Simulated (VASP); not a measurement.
# LuAs (Fm-3m) in VASP: a series of runs

Aim: see how the results for LuAs move with the level of theory and the settings. Levels: PBEsol, r2SCAN. Tasks: single point, relaxation of cell and atoms.

Program: VASP 6.6.1. These are calculated values, not measurements. Logs are shortened: lines on timing, memory, paths and dates and some standing lists are left out, and cuts for length are marked.

## (1) The cell of the first run

It takes space group Fm-3m (No. 225, cubic). The conventional cell has a = 5.610 Å, b = 5.610 Å, c = 5.610 Å, α = 90.00°, β = 90.00°, γ = 90.00°. Within 3.7 Å of Lu (site symmetry m-3m) lie 6 As at 2.80 Å. As (site symmetry m-3m) has 6 Lu at 2.80 Å within 3.7 Å.

## (2) Single point, PBEsol

Input file INCAR:

```
SYSTEM = LuAs
PREC = Accurate
ENCUT = 520
EDIFF = 1E-7
ISMEAR = -1
SIGMA = 0.05
LREAL = .False.
LASPH = .True.
NELM = 80
ALGO = Normal
ISIF = 2
LWAVE = .False.
LCHARG = .True.
GGA = PS
LELF = .True.
LVHAR = .True.
NBANDS = 22
```

Input file KPOINTS:

```
regular mesh
0
Gamma
  12 12 12
  0 0 0
```

Input file POSCAR:

```
LuAs
1.0
    0.0000000000      2.8048364237      2.8048364237
    2.8048364237      0.0000000000      2.8048364237
    2.8048364237      2.8048364237      0.0000000000
Lu As
1 1
Direct
    0.5000000000      0.5000000000      0.5000000000
    0.0000000000      0.0000000000      0.0000000000
```

Potentials or basis: VASP PAW PBE potentials, release 64 (Lu, As).

On the command line:

```
cat potpaw_PBE.64/Lu/POTCAR potpaw_PBE.64/As/POTCAR > POTCAR
mpirun -np 1 vasp_std > vasp.out
```

OUTCAR:

```text
SYSTEM = LuAs
   PREC = Accurate
   ENCUT = 520
   EDIFF = 1E-7
   ISMEAR = -1
   LREAL = .False.
   LASPH = .True.
   NELM = 80
   ISIF = 2
   GGA = PS

 ion  position               nearest neighbor table
   1  0.500  0.500  0.500-   2 2.80   2 2.80   2 2.80   2 2.80   2 2.80   2 2.80
   2  0.000  0.000  0.000-   1 2.80   1 2.80   1 2.80   1 2.80   1 2.80   1 2.80

  LATTYP: Found a face centered cubic cell.
 ALAT       =     5.6096728474

  Lattice vectors:

 A1 = (   0.0000000000,   2.8048364237,   2.8048364237)
 A2 = (   2.8048364237,   0.0000000000,   2.8048364237)
 A3 = (   2.8048364237,   2.8048364237,   0.0000000000)

Analysis of symmetry for initial positions (statically):
=====================================================================
 Subroutine PRICEL returns:
 Original cell was already a primitive cell.

 Routine SETGRP: Setting up the symmetry group for a
 face centered cubic supercell.

 Subroutine GETGRP returns: Found 48 space group operations
 (whereof 48 operations were pure point group operations)
 out of a pool of 48 trial point group operations.

The static configuration has the point symmetry O_h .

Analysis of symmetry for dynamics (positions and initial velocities):
=====================================================================
 Subroutine PRICEL returns:
 Original cell was already a primitive cell.

 Routine SETGRP: Setting up the symmetry group for a
 face centered cubic supercell.

 Subroutine GETGRP returns: Found 48 space group operations
 (whereof 48 operations were pure point group operations)
 out of a pool of 48 trial point group operations.

The dynamic configuration has the point symmetry O_h .

 Subroutine INISYM returns: Found 48 space group operations
 (whereof 48 operations are pure point group operations),
 and found     1 'primitive' translations

----------------------------------------------------------------------------------------

                                     Primitive cell

  volume of cell :      44.1319

  direct lattice vectors                    reciprocal lattice vectors
     0.000000000  2.804836424  2.804836424    -0.178263515  0.178263515  0.178263515
     2.804836424  0.000000000  2.804836424     0.178263515 -0.178263515  0.178263515
     2.804836424  2.804836424  0.000000000     0.178263515  0.178263515 -0.178263515

  length of vectors
     3.966637711  3.966637711  3.966637711     0.308761465  0.308761465  0.308761465

  position of ions in fractional coordinates (direct lattice)
     0.500000000  0.500000000  0.500000000
[... 70 lines left out ...]
   ISTART =      0    job   : 0-new  1-cont  2-samecut
   ICHARG =      2    charge: 1-file 2-atom 10-const
   ISPIN  =      1    spin polarized calculation?
   LNONCOLLINEAR =      F non collinear calculations
   LSORBIT =      F    spin-orbit coupling
   LASPH  =      T    aspherical Exc in radial PAW
   ENCUT  =  520.0 eV  38.22 Ry    6.18 a.u.   7.38  7.38  7.38*2*pi/ulx,y,z
   NELM   =     80;   NELMIN=  2; NELMDL= -5     # of ELM steps
   EDIFF  = 0.1E-06   stopping-criterion for ELM
   LREAL  =      F    real-space projection
   EDIFFG = 0.1E-05   stopping-criterion for IOM
   NSW    =      0    number of steps for IOM
   IBRION =     -1    ionic relax: 0-MD 1-quasi-New 2-CG
   NFREE  =      0    steps in history (QN), initial steepest desc. (CG)
   ISIF   =      2    stress and relaxation
   ISYM   =      2    0-nonsym 1-usesym 2-fastsym
   POTIM  = 0.5000    time-step for ionic-motion
   TEBEG  =    0.0;   TEEND  =   0.0 temperature during run
   PSTRESS=    0.0 pullay stress
   NELECT =      30.0000    total number of electrons
   NUPDOWN=      -1.0000    fix difference up-down
   EMIN   =  10.00;   EMAX   =-10.00  energy-range for DOS
   EFERMI =   0.00;   METHOD = LEGACY
   ISMEAR =    -1;   SIGMA  =   0.05  broadening in eV -4-tet -1-fermi 0-gaus
   EFERMI_NEDOS =   21; number of points for ismear=-14 and -15
   IALGO  =     38    algorithm
   IMIX   =      4    mixing-type and parameters
     AMIX     =   0.40;   BMIX     =  1.00
     AMIX_MAG =   1.60;   BMIX_MAG =  1.00
  volume/ion in A,a.u.               =      22.07       148.91
  Fermi-wavevector in a.u.,A,eV,Ry     =   1.439454  2.720173 28.191640  2.072027
  Thomas-Fermi vector in A             =   2.558308
   LORBIT       =      0    0 simple, 1 ext, 2 COOP (PROOUT), +10 PAW based schemes
   GGA     = PS    functional components
   LHFCALC =     F    Hartree Fock is set to
   AEXX    =    0.0000 exact exchange contribution
   IVDW    =     0    specifies the selected vdW correction
   LEPSILON=     F    determine dielectric tensor
   LRPA    =     F    only Hartree local field effects (RPA)
 non-spin polarized calculation
  energy-cutoff  :      520.00
  volume of cell :       44.13
 maximum number of plane-waves:      1243
 NGX is ok and might be reduce to    30
   NGX = 15   NGY = 15   NGZ = 15

 number of electron      29.9999998 magnetization

 Free energy of the ion-electron system (eV)
  ---------------------------------------------------
  ext. energy  EPLUGINS =         0.00000000
  ---------------------------------------------------
  free energy    TOTEN  =       -12.98318187 eV

  energy without entropy =      -12.98162029  energy(sigma->0) =      -12.98240108

 E-fermi :   3.7728     XC(G=0): -11.0864

 val. band max:        3.7500498752   @ k =   0.5000   0.4167   0.0000
 cond. band min:       3.9084113389   @ k =   0.4167   0.3333   0.0000
 fundamental gap:      0.1583614637
 Fermi energy:         3.7727647968

 k-point     1 :       0.0000    0.0000    0.0000
  band No.  band energies     occupation
      1     -52.1412      2.00000
      2     -22.7839      2.00000
      3     -22.7839      2.00000
      4     -22.7839      2.00000
      5      -7.9400      2.00000
      6      -0.9466      2.00000
[... 589 lines left out ...]
     21      11.1464      0.00000
     22      13.4301      0.00000

 [... further k-points ...]
[... 5 lines left out ...]
  --------------------------------------------------------------------------------------
  -------------------------------------------------------------------------------------
  Total        0.1196445      0.1196445      0.1196445      0.0000000      0.0000000     -0.0000000
  in kB        4.3436085      4.3436085      4.3436085      0.0000000      0.0000000     -0.0000000
  external PRESSURE =       4.3436085 kB  Pullay stress =       0.0000000 kB

 VOLUME and BASIS-vectors are now :
 -----------------------------------------------------------------------------
  energy-cutoff  :      520.00
  volume of cell :       44.13
      direct lattice vectors                 reciprocal lattice vectors
     0.000000000  2.804836424  2.804836424    -0.178263515  0.178263515  0.178263515
     2.804836424  0.000000000  2.804836424     0.178263515 -0.178263515  0.178263515
     2.804836424  2.804836424  0.000000000     0.178263515  0.178263515 -0.178263515

 POSITION                                       TOTAL-FORCE (eV/Angst)
 -----------------------------------------------------------------------------------
      2.80484      2.80484      2.80484        -0.000000      0.000000      0.000000
      0.00000      0.00000      0.00000         0.000000     -0.000000      0.000000
 -----------------------------------------------------------------------------------
    total drift:                                0.000000     -0.000000      0.000000

  FREE ENERGIE OF THE ION-ELECTRON SYSTEM (eV)
  ---------------------------------------------------
  free  energy   TOTEN  =       -12.9831818710 eV

  energy  without entropy=      -12.9816202937  energy(sigma->0) =      -12.98240108
```

OSZICAR:

```text
N       E                     dE             d eps       ncg     rms          rms(c)
DAV:   1     0.128600841353E+03    0.12860E+03   -0.12344E+04  4264   0.425E+03
DAV:   2    -0.746074162672E+00   -0.12935E+03   -0.12377E+03  3562   0.479E+02
DAV:   3    -0.129080580470E+02   -0.12162E+02   -0.11991E+02  4558   0.818E+01
DAV:   4    -0.133820963448E+02   -0.47404E+00   -0.47021E+00  4566   0.134E+01
DAV:   5    -0.133951924341E+02   -0.13096E-01   -0.13091E-01  4210   0.198E+00    0.604E+00
DAV:   6    -0.130232540336E+02    0.37194E+00   -0.74918E-01  5362   0.304E+01    0.305E+00
DAV:   7    -0.129870150724E+02    0.36239E-01   -0.22373E-01  4296   0.331E+00    0.105E+00
DAV:   8    -0.129831241771E+02    0.38909E-02   -0.24443E-02  5144   0.200E+00    0.163E-01
DAV:   9    -0.129831042831E+02    0.19894E-04   -0.12867E-03  4826   0.480E-01    0.793E-02
DAV:  10    -0.129831862879E+02   -0.82005E-04   -0.23075E-04  4430   0.125E-01    0.278E-02
DAV:  11    -0.129831822785E+02    0.40094E-05   -0.35045E-05  4684   0.549E-02    0.491E-03
DAV:  12    -0.129831820741E+02    0.20445E-06   -0.22545E-06  4496   0.140E-02    0.299E-03
DAV:  13    -0.129831818945E+02    0.17960E-06   -0.35888E-07  4372   0.455E-03    0.508E-04
DAV:  14    -0.129831818710E+02    0.23465E-07   -0.50576E-08  2388   0.390E-03
   1 F= -.12983182E+02 E0= -.12982401E+02  d E =-.156158E-02
```

stdout:

```text
POSCAR found type information on POSCAR LuAs
 POSCAR found :  2 types and       2 ions
 scaLAPACK will be used
 -----------------------------------------------------------------------------
|                                                                             |
|                                                                             |
|     You enforced a specific xc type in the INCAR file but a different       |
|     I HOPE YOU KNOW WHAT YOU ARE DOING!                                     |
|                                                                             |
 -----------------------------------------------------------------------------

 LDA part: xc-table for (Slater+PW92), standard interpolation
 POSCAR, INCAR and KPOINTS ok, starting setup
 FFT: planning ... GRIDC
 FFT: planning ... GRID_SOFT
 FFT: planning ... GRID
 WAVECAR not read
 entering main loop
```

Wall time 91 s (1 thread of Intel Xeon 8259CL, shared host); peak memory 0.23 GiB.

Results:

| Quantity | Value |
| --- | --- |
| Free energy | -12.9832 eV |
| Pressure | 0.4 GPa |
| Band gap on the k mesh | zero (bands 15 and 16 overlap by 1.38 eV) |

Levels at points of the mesh, in eV from the Fermi level:
| k point | band 11 | band 12 | band 13 | band 14 | band 15 | band 16 | band 17 | band 18 | band 19 | band 20 |
| --- | --- | --- | --- | --- | --- | --- | --- | --- | --- | --- |
| (0.00, 0.00, 0.00) | -4.62 | -4.62 | 0.75 | 0.75 | 0.75 | 1.49 | 1.49 | 1.49 | 2.46 | 2.46 |
| (0.50, 0.00, 0.00) | -4.64 | -4.62 | -4.61 | -2.16 | -2.16 | 3.83 | 4.29 | 4.29 | 4.35 | 7.47 |
| (0.50, 0.50, 0.00) | -4.64 | -4.64 | -3.32 | -0.80 | -0.80 | -0.63 | 3.05 | 3.70 | 5.24 | 5.24 |

Caveat: the PAW data sets were made with another functional, which shifts forces and pressure a little; spin-orbit coupling is left out, which moves the levels of the heavy elements.

## (3) Relaxation of cell and atoms, PBEsol

This run uses another cell than the first one, of 22.86 Å³/atom.

Input file INCAR:

```
SYSTEM = LuAs
ALGO     = Normal         ! electronic algorithm
EDIFF    = 1E-6           ! SCF threshold, eV
EDIFFG   = -0.002         ! ionic threshold
ENCUT    = 600            ! plane-wave cutoff, eV
GGA      = PS             ! functional
IBRION   = 2              ! ionic algorithm
ISIF     = 3              ! what is computed and relaxed
ISMEAR   = -1             ! smearing method
LASPH    = .TRUE.         ! aspherical terms in the spheres
LCHARG   = .FALSE.        ! write CHGCAR
LREAL    = .FALSE.        ! projectors in reciprocal space
LWAVE    = .FALSE.        ! write WAVECAR
NELM     = 100            ! most SCF steps
NSW      = 100            ! ionic steps
PREC     = Accurate       ! precision mode
SIGMA    = 0.05           ! smearing width, eV
```

Input file KPOINTS:

```
k-points
0
G
  12 12 12
  0 0 0
```

Input file POSCAR:

```
LuAs
1.0
    0.0000000000      2.8381907470      2.8381907470
    2.8381907470      0.0000000000      2.8381907470
    2.8381907470      2.8381907470      0.0000000000
Lu As
1 1
Direct
    0.5000000000      0.5000000000      0.5000000000
    0.0000000000      0.0000000000      0.0000000000
```

Potentials or basis: VASP PAW PBE potentials, release 64 (Lu, As).

On the command line:

```
cat potpaw_PBE.64/Lu/POTCAR potpaw_PBE.64/As/POTCAR > POTCAR
mpirun -np 1 vasp_std > vasp.out
```

Wall time 4.4 min (1 thread of Intel Xeon 8259CL, shared host); peak memory 0.26 GiB.

The run converged. Its results:

| Item | Value |
| --- | --- |
| Free energy | -12.9842 eV |
| Relaxed volume | 22.20 Å³/atom |
| Relaxed cell | a = 3.975 Å, b = 3.975 Å, c = 3.975 Å, α = 60.00°, β = 60.00°, γ = 60.00° |
| Space group after relaxing (to 0.1 Å) | Fm-3m (No. 225) |
| Energy gained by relaxing | 5.3 meV/atom |
| Ionic steps | 6 |
| Pressure after relaxing | 0.0 GPa |
| Band gap on the k mesh | zero (bands 15 and 16 overlap by 1.35 eV) |

Step by step:
| step | energy change (eV) | largest force (eV/Å) | pressure (GPa) | volume (Å³) |
| --- | --- | --- | --- | --- |
| 1 | 0.0000 | 0.0000 | -2.37 | 45.73 |
| 2 | -0.0061 | 0.0000 | 1.67 | 43.52 |
| 3 | -0.0106 | 0.0000 | 0.15 | 44.36 |
| 4 | -0.0106 | 0.0000 | -0.11 | 44.44 |
| 5 | -0.0106 | 0.0000 | -0.12 | 44.41 |
| 6 | -0.0106 | 0.0000 | -0.01 | 44.40 |

Final structure:
```xyz
2
Lattice="0.0000 2.8106 2.8106 2.8106 0.0000 2.8106 2.8106 2.8106 0.0000" Properties=species:S:1:pos:R:3 pbc="T T T"
Lu    2.8106    2.8106    2.8106
As    2.8106    0.0000    2.8106
```

Levels at points of the mesh, in eV from the Fermi level:
```csv
k point,band 12,band 13,band 14,band 15,band 16,band 17,band 18,band 19
"(0.00, 0.00, 0.00)",-4.65,0.73,0.73,0.73,1.49,1.49,1.49,2.45
"(0.50, 0.00, 0.00)",-4.65,-4.64,-2.15,-2.15,3.81,4.27,4.27,4.32
"(0.50, 0.50, 0.00)",-4.66,-3.32,-0.81,-0.81,-0.62,3.01,3.67,5.21
```

Caveat: the PAW data sets were made with another functional, which shifts forces and pressure a little; spin-orbit coupling is left out, which moves the levels of the heavy elements.

## (4) Relaxation of cell and atoms, r2SCAN

This run uses another cell than the first one, of 22.86 Å³/atom.

POSCAR is that of step 3.

Input file INCAR.step1:

```
SYSTEM = LuAs
  ALGO = Normal
  EDIFF = 1E-4
  ENCUT = 600
  GGA = PE
  ISMEAR = -1
  LASPH = .True.
  LCHARG = .False.
  LREAL = .False.
  LWAVE = .True.
  NELM = 60
  PREC = Accurate
  SIGMA = 0.05
```

Input file INCAR.step2:

```
SYSTEM = LuAs
  ALGO = Normal
  EDIFF = 1E-7
  EDIFFG = -0.002
  ENCUT = 600
  IBRION = 2
  ISIF = 3
  ISMEAR = -1
  ISTART = 1
  LASPH = .True.
  LCHARG = .False.
  LMIXTAU = .True.
  LREAL = .False.
  LWAVE = .False.
  METAGGA = R2SCAN
  NELM = 60
  NSW = 100
  PREC = Accurate
  SIGMA = 0.05
```

Input file KPOINTS:

```
k-points
0
Gamma
  12 12 12
  0 0 0
```

On the command line:

```
cat potpaw_PBE.64/Lu/POTCAR potpaw_PBE.64/As/POTCAR > POTCAR
cp INCAR.step1 INCAR
mpirun -np 1 vasp_std > vasp.out
cp INCAR.step2 INCAR
mpirun -np 1 vasp_std > vasp.out
```

Wall time 12 min (1 thread of Intel Xeon 8259CL, shared host); peak memory 0.27 GiB.

Results (log left out):

* Free energy: -56.1707 eV
* Relaxed volume: 22.98 Å³/atom
* Relaxed cell: a = 4.021 Å, b = 4.021 Å, c = 4.021 Å, α = 60.00°, β = 60.00°, γ = 60.00°
* Space group after relaxing (to 0.1 Å): Fm-3m (No. 225)
* Energy gained by relaxing: 0.3 meV/atom
* Ionic steps: 4
* Pressure after relaxing: 0.0 GPa
* Band gap on the k mesh: zero (bands 15 and 16 overlap by 0.80 eV)

The path:
```csv
step,energy change (eV),largest force (eV/Å),pressure (GPa),volume (Å³)
1,0.0000,0.0000,0.45,45.73
2,-0.0004,0.0000,-0.36,46.15
3,-0.0005,0.0000,-0.15,46.04
4,-0.0005,0.0000,0.00,45.96
```

Final structure:
```xyz
2
Lattice="0.0000 2.8430 2.8430 2.8430 0.0000 2.8430 2.8430 2.8430 0.0000" Properties=species:S:1:pos:R:3 pbc="T T T"
Lu    2.8430    2.8430    2.8430
As    0.0000    0.0000    0.0000
```

Levels at points of the mesh, in eV from the Fermi level:
| k point | band 13 | band 14 | band 15 | band 16 | band 17 | band 18 |
| --- | --- | --- | --- | --- | --- | --- |
| (0.00, 0.00, 0.00) | 0.42 | 0.42 | 0.42 | 1.67 | 1.67 | 1.67 |
| (0.50, 0.00, 0.00) | -5.13 | -2.35 | -2.35 | 4.06 | 4.42 | 4.42 |
| (0.50, 0.50, 0.00) | -3.59 | -1.13 | -1.13 | -0.38 | 3.29 | 3.68 |

Caveat: the PAW data sets were made with another functional, which shifts forces and pressure a little; spin-orbit coupling is left out, which moves the levels of the heavy elements.

## (5) Summary

```csv
task,level,cell,cutoff (eV),gap on the mesh (eV),pressure (GPa),relaxed volume (Å³/atom)
single point,PBEsol,"a = 3.967 Å, angles 60.0°, 2 atoms",520,none,0.4,-
relaxation of cell and atoms,PBEsol,"relaxed from a = 4.014 Å, angles 60.0°, 2 atoms",600,none,0.0,22.20
relaxation of cell and atoms,r2SCAN,"relaxed from a = 4.014 Å, angles 60.0°, 2 atoms",600,none,0.0,22.98
```

Alike in all rows: potentials or basis VASP PAW PBE potentials, release 64 (Lu, As); no spin polarisation; k mesh 12 × 12 × 12; smearing fermi-dirac 0.05 eV.

Caveats: the PAW data sets were made with another functional, which shifts forces and pressure a little; spin-orbit coupling is left out, which moves the levels of the heavy elements.

Absolute energies hang on the potentials; compare differences alone.

The gap in the log of VASP goes by the Fermi energy; the results here count the filled bands.